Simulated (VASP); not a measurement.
# Mo2C (Pbcn) in VASP: single point with PBEsol

Aim: the single point of Mo2C with PBEsol.

All numbers are computed with VASP 6.6.1; they aren't measurements. Logs are shortened: lines on timing, memory, paths and dates and some standing lists are left out, and cuts for length are marked.

### Step 1. The cell of the first run

Symmetry: Pbcn, No. 60, orthorhombic system. Conventional cell: a = 4.735 Å, b = 6.025 Å, c = 5.210 Å, α = 90.00°, β = 90.00°, γ = 90.00°. Mo (site symmetry 1) has 3 C at 2.09 to 2.12 Å and 12 Mo at 2.90 to 3.01 Å within 3.1 Å. C (site symmetry 2) has 6 Mo at 2.09 to 2.12 Å within 2.8 Å.

### Step 2. Single point, PBEsol

Contents of INCAR:

```
  PREC = Accurate
  ENCUT = 520
  EDIFF = 1E-7
  ISMEAR = -1
  SIGMA = 0.05
  LREAL = F
  LASPH = T
  NELM = 80
  ALGO = Normal
  ISIF = 2
  LWAVE = F
  LCHARG = F
  GGA = PS
  NBANDS = 76
```

Contents of KPOINTS:

```
Automatic mesh
0
Gamma
  6 5 5
```

Contents of POSCAR:

```
Mo2C
1.0
    4.7350000000      0.0000000000      0.0000000000
    0.0000000000      6.0250000000      0.0000000000
    0.0000000000      0.0000000000      5.2100000000
Mo C
8 4
Direct
    0.2450000000      0.8750000000      0.5830000000
    0.2550000000      0.6250000000      0.0830000000
    0.7450000000      0.6250000000      0.4170000000
    0.7550000000      0.8750000000      0.9170000000
    0.7550000000      0.1250000000      0.4170000000
    0.7450000000      0.3750000000      0.9170000000
    0.2550000000      0.3750000000      0.5830000000
    0.2450000000      0.1250000000      0.0830000000
    0.5000000000      0.8750000000      0.2500000000
    0.0000000000      0.6250000000      0.7500000000
    0.5000000000      0.1250000000      0.7500000000
    0.0000000000      0.3750000000      0.2500000000
```

Potentials or basis: VASP PAW PBE potentials, release 64 (Mo_sv, C).

Run with:

```console
cat potpaw_PBE.64/Mo_sv/POTCAR potpaw_PBE.64/C/POTCAR > POTCAR
mpirun -np 1 vasp_std > vasp.out
```

OUTCAR:

```text
PREC = Accurate
   ENCUT = 520
   EDIFF = 1E-7
   ISMEAR = -1
   LREAL = F
   LASPH = T
   NELM = 80
   ISIF = 2
   GGA = PS

 ion  position               nearest neighbor table
   1  0.245  0.875  0.583-  10 2.09   9 2.11  11 2.12   5 2.90   4 2.90   3 2.94   3 2.94   5 2.97
                             4 2.98   8 3.01   8 3.01   2 3.01   2 3.01   7 3.01   7 3.01
   2  0.255  0.625  0.083-   9 2.09  10 2.11  12 2.12   6 2.90   3 2.90   4 2.94   4 2.94   6 2.97
                             3 2.98   7 3.01   7 3.01   1 3.01   1 3.01   8 3.01   8 3.01
   3  0.745  0.625  0.417-   9 2.09  10 2.11  12 2.12   7 2.90   2 2.90   1 2.94   1 2.94   7 2.97
                             2 2.98   6 3.01   6 3.01   4 3.01   4 3.01   5 3.01   5 3.01
   4  0.755  0.875  0.917-  10 2.09   9 2.11  11 2.12   8 2.90   1 2.90   2 2.94   2 2.94   8 2.97
                             1 2.98   5 3.01   5 3.01   3 3.01   3 3.01   6 3.01   6 3.01
   5  0.755  0.125  0.417-  12 2.09  11 2.11   9 2.12   1 2.90   8 2.90   7 2.94   7 2.94   1 2.97
                             8 2.98   4 3.01   4 3.01   6 3.01   6 3.01   3 3.01   3 3.01
   6  0.745  0.375  0.917-  11 2.09  12 2.11  10 2.12   2 2.90   7 2.90   8 2.94   8 2.94   2 2.97
                             7 2.98   3 3.01   3 3.01   5 3.01   5 3.01   4 3.01   4 3.01
   7  0.255  0.375  0.583-  11 2.09  12 2.11  10 2.12   3 2.90   6 2.90   5 2.94   5 2.94   3 2.97
                             6 2.98   2 3.01   2 3.01   8 3.01   8 3.01   1 3.01   1 3.01
   8  0.245  0.125  0.083-  12 2.09  11 2.11   9 2.12   4 2.90   5 2.90   6 2.94   6 2.94   4 2.97
                             5 2.98   1 3.01   1 3.01   7 3.01   7 3.01   2 3.01   2 3.01
   9  0.500  0.875  0.250-   2 2.09   3 2.09   1 2.11   4 2.11   5 2.12   8 2.12
  10  0.000  0.625  0.750-   1 2.09   4 2.09   3 2.11   2 2.11   6 2.12   7 2.12
  11  0.500  0.125  0.750-   6 2.09   7 2.09   5 2.11   8 2.11   1 2.12   4 2.12
  12  0.000  0.375  0.250-   5 2.09   8 2.09   7 2.11   6 2.11   2 2.12   3 2.12

  LATTYP: Found a simple orthorhombic cell.
 ALAT       =     4.7350000000
 B/A-ratio  =     1.1003167899
 C/A-ratio  =     1.2724392819

  Lattice vectors:

 A1 = (  -4.7350000000,   0.0000000000,   0.0000000000)
 A2 = (   0.0000000000,   0.0000000000,   5.2100000000)
 A3 = (   0.0000000000,   6.0250000000,   0.0000000000)

Analysis of symmetry for initial positions (statically):
=====================================================================
 Subroutine PRICEL returns:
 Original cell was already a primitive cell.

 Routine SETGRP: Setting up the symmetry group for a
 simple orthorhombic supercell.

 Subroutine GETGRP returns: Found  8 space group operations
 (whereof  2 operations were pure point group operations)
 out of a pool of  8 trial point group operations.

The static configuration has the point symmetry S_2 .
 The point group associated with its full space group is D_2h.

Analysis of symmetry for dynamics (positions and initial velocities):
=====================================================================
 Subroutine PRICEL returns:
 Original cell was already a primitive cell.

 Routine SETGRP: Setting up the symmetry group for a
 simple orthorhombic supercell.

 Subroutine GETGRP returns: Found  8 space group operations
 (whereof  2 operations were pure point group operations)
 out of a pool of  8 trial point group operations.

The dynamic configuration has the point symmetry S_2 .
 The point group associated with its full space group is D_2h.

 Subroutine INISYM returns: Found  8 space group operations
 (whereof  2 operations are pure point group operations),
 and found     1 'primitive' translations

----------------------------------------------------------------------------------------

                                     Primitive cell

  volume of cell :     148.6328

  direct lattice vectors                    reciprocal lattice vectors
     4.735000000  0.000000000  0.000000000     0.211193242  0.000000000  0.000000000
     0.000000000  6.025000000  0.000000000     0.000000000  0.165975104  0.000000000
     0.000000000  0.000000000  5.210000000     0.000000000  0.000000000  0.191938580

  length of vectors
     4.735000000  6.025000000  5.210000000     0.211193242  0.165975104  0.191938580

  position of ions in fractional coordinates (direct lattice)
     0.245000000  0.875000000  0.583000000
     0.255000000  0.625000000  0.083000000
     0.745000000  0.625000000  0.417000000
     0.755000000  0.875000000  0.917000000
     0.755000000  0.125000000  0.417000000
     0.745000000  0.375000000  0.917000000
[... 32 lines left out ...]
  Cartesian coordinates                     Fractional coordinates (reciprocal lattice)
     0.035198874  0.000000000  0.000000000     0.166666667  0.000000000  0.000000000
     0.000000000  0.033195021  0.000000000     0.000000000  0.200000000  0.000000000
     0.000000000  0.000000000  0.038387716     0.000000000  0.000000000  0.200000000

  Length of vectors
     0.035198874  0.033195021  0.038387716

  Shift w.r.t. Gamma in fractional coordinates (k-lattice)
     0.000000000  0.000000000  0.000000000

 Subroutine IBZKPT returns following result:
 ===========================================

 Found     36 irreducible k-points:

 Following reciprocal coordinates:
            Coordinates               Weight
  0.000000  0.000000  0.000000      1.000000
  0.166667  0.000000  0.000000      2.000000
  0.333333  0.000000  0.000000      2.000000
  0.500000  0.000000  0.000000      1.000000
  0.000000  0.200000  0.000000      2.000000
  0.166667  0.200000  0.000000      4.000000
[... 16 lines left out ...]
  0.333333  0.400000  0.200000      8.000000
  0.500000  0.400000  0.200000      4.000000
 [... further k-points ...]
   k-points           NKPTS =     36   k-points in BZ     NKDIM =     36   number of bands    NBANDS=     76
   number of dos      NEDOS =    301   number of ions     NIONS =     12
   total plane-waves  NPLWV =  69120
   dimension x,y,z NGX =    36 NGY =   48 NGZ =   40
   dimension x,y,z NGXF=    72 NGYF=   96 NGZF=   80
   ions per type =               8   4
   NGX,Y,Z   is equivalent  to a cutoff of  12.64, 13.24, 12.76 a.u.
   NGXF,Y,Z  is equivalent  to a cutoff of  25.28, 26.49, 25.53 a.u.
 SYSTEM =  unknown system
   PREC   = accura    normal or accurate (medium, high low for compatibility)
   ISTART =      0    job   : 0-new  1-cont  2-samecut
   ICHARG =      2    charge: 1-file 2-atom 10-const
   ISPIN  =      1    spin polarized calculation?
   LNONCOLLINEAR =      F non collinear calculations
   LSORBIT =      F    spin-orbit coupling
   LASPH  =      T    aspherical Exc in radial PAW
   ENCUT  =  520.0 eV  38.22 Ry    6.18 a.u.   8.80 11.20  9.69*2*pi/ulx,y,z
   NELM   =     80;   NELMIN=  2; NELMDL= -5     # of ELM steps
   EDIFF  = 0.1E-06   stopping-criterion for ELM
   LREAL  =      F    real-space projection
   EDIFFG = 0.1E-05   stopping-criterion for IOM
   NSW    =      0    number of steps for IOM
   IBRION =     -1    ionic relax: 0-MD 1-quasi-New 2-CG
   NFREE  =      0    steps in history (QN), initial steepest desc. (CG)
   ISIF   =      2    stress and relaxation
   ISYM   =      2    0-nonsym 1-usesym 2-fastsym
   POTIM  = 0.5000    time-step for ionic-motion
   TEBEG  =    0.0;   TEEND  =   0.0 temperature during run
   PSTRESS=    0.0 pullay stress
   NELECT =     128.0000    total number of electrons
   NUPDOWN=      -1.0000    fix difference up-down
   EMIN   =  10.00;   EMAX   =-10.00  energy-range for DOS
   EFERMI =   0.00;   METHOD = LEGACY
   ISMEAR =    -1;   SIGMA  =   0.05  broadening in eV -4-tet -1-fermi 0-gaus
   EFERMI_NEDOS =   21; number of points for ismear=-14 and -15
   IALGO  =     38    algorithm
   IMIX   =      4    mixing-type and parameters
     AMIX     =   0.40;   BMIX     =  1.00
     AMIX_MAG =   1.60;   BMIX_MAG =  1.00
  volume/ion in A,a.u.               =      12.39        83.59
  Fermi-wavevector in a.u.,A,eV,Ry     =   1.557542  2.943329 33.006898  2.425939
  Thomas-Fermi vector in A             =   2.661178
   LORBIT       =      0    0 simple, 1 ext, 2 COOP (PROOUT), +10 PAW based schemes
   GGA     = PS    functional components
   LHFCALC =     F    Hartree Fock is set to
   AEXX    =    0.0000 exact exchange contribution
   IVDW    =     0    specifies the selected vdW correction
   LEPSILON=     F    determine dielectric tensor
   LRPA    =     F    only Hartree local field effects (RPA)
 non-spin polarized calculation
  energy-cutoff  :      520.00
  volume of cell :      148.63
 maximum number of plane-waves:      4034
 NGX is ok and might be reduce to    36
   NGX = 17   NGY = 23   NGZ = 19

 number of electron     128.0000017 magnetization

 Free energy of the ion-electron system (eV)
  ---------------------------------------------------
  ext. energy  EPLUGINS =         0.00000000
  ---------------------------------------------------
  free energy    TOTEN  =      -135.07193329 eV

  energy without entropy =     -135.01086394  energy(sigma->0) =     -135.04139862

 E-fermi :  12.0735     XC(G=0): -13.4667

 val. band max:       12.0705933490   @ k =   0.5000   0.4000   0.4000
 cond. band min:      12.0747366788   @ k =   0.1667   0.2000   0.0000
 fundamental gap:      0.0041433298
 Fermi energy:        12.0735255693

 k-point     1 :       0.0000    0.0000    0.0000
  band No.  band energies     occupation
      1     -49.2746      2.00000
      2     -49.1483      2.00000
      3     -49.1479      2.00000
      4     -49.1470      2.00000
      5     -49.1211      2.00000
      6     -49.0967      2.00000
[... 1885 lines left out ...]
     75      13.9205      0.00000
     76      13.9205      0.00000

 [... further k-points ...]
[... 5 lines left out ...]
  --------------------------------------------------------------------------------------
  -------------------------------------------------------------------------------------
  Total       -3.9233351     -3.1171892     -5.0231489      0.0000000      0.0000000      0.0000000
  in kB      -42.2913192    -33.6015252    -54.1466859      0.0000000      0.0000000      0.0000000
  external PRESSURE =     -43.3465101 kB  Pullay stress =       0.0000000 kB

 VOLUME and BASIS-vectors are now :
 -----------------------------------------------------------------------------
  energy-cutoff  :      520.00
  volume of cell :      148.63
      direct lattice vectors                 reciprocal lattice vectors
     4.735000000  0.000000000  0.000000000     0.211193242  0.000000000  0.000000000
     0.000000000  6.025000000  0.000000000     0.000000000  0.165975104  0.000000000
     0.000000000  0.000000000  5.210000000     0.000000000  0.000000000  0.191938580

 POSITION                                       TOTAL-FORCE (eV/Angst)
 -----------------------------------------------------------------------------------
      1.16007      5.27188      3.03743         0.337737      0.408957     -0.170665
      1.20743      3.76562      0.43243        -0.337737     -0.408957     -0.170665
      3.52757      3.76562      2.17257         0.337737     -0.408957      0.170665
      3.57493      5.27188      4.77757        -0.337737      0.408957      0.170665
      3.57493      0.75313      2.17257        -0.337737     -0.408957      0.170665
      3.52757      2.25938      4.77757         0.337737      0.408957      0.170665
      1.20743      2.25938      3.03743        -0.337737      0.408957     -0.170665
      1.16007      0.75313      0.43243         0.337737     -0.408957     -0.170665
      2.36750      5.27188      1.30250         0.000000      0.448509     -0.000000
      0.00000      3.76562      3.90750         0.000000     -0.448509     -0.000000
      2.36750      0.75313      3.90750         0.000000     -0.448509     -0.000000
      0.00000      2.25938      1.30250         0.000000      0.448509     -0.000000
 -----------------------------------------------------------------------------------
    total drift:                                0.000000     -0.000000     -0.000000

  FREE ENERGIE OF THE ION-ELECTRON SYSTEM (eV)
  ---------------------------------------------------
  free  energy   TOTEN  =      -135.0719332938 eV

  energy  without entropy=     -135.0108639446  energy(sigma->0) =     -135.04139862
```

It took 13 min on 1 thread of AMD EPYC 7R43 (Zen 3), shared host; peak memory 0.37 GiB.

Results:

| Quantity | Value |
| --- | --- |
| Free energy | -135.0719 eV |
| Pressure | -4.3 GPa |
| Largest force | 0.557 eV/Å |
| Band gap on the k mesh | zero (bands 64 and 65 overlap by 1.04 eV) |

Forces in eV/Å, atoms in the order of the input:
```
Mo   0.338  0.409 -0.171
Mo  -0.338 -0.409 -0.171
Mo   0.338 -0.409  0.171
Mo  -0.338  0.409  0.171
Mo  -0.338 -0.409  0.171
Mo   0.338  0.409  0.171
Mo  -0.338  0.409 -0.171
Mo   0.338 -0.409 -0.171
C    0.000  0.449  0.000
C    0.000 -0.449  0.000
C    0.000 -0.449  0.000
C    0.000  0.449  0.000
```

Caveat: the cell stands under tension; the PAW data sets were made with another functional, which shifts forces and pressure a little.
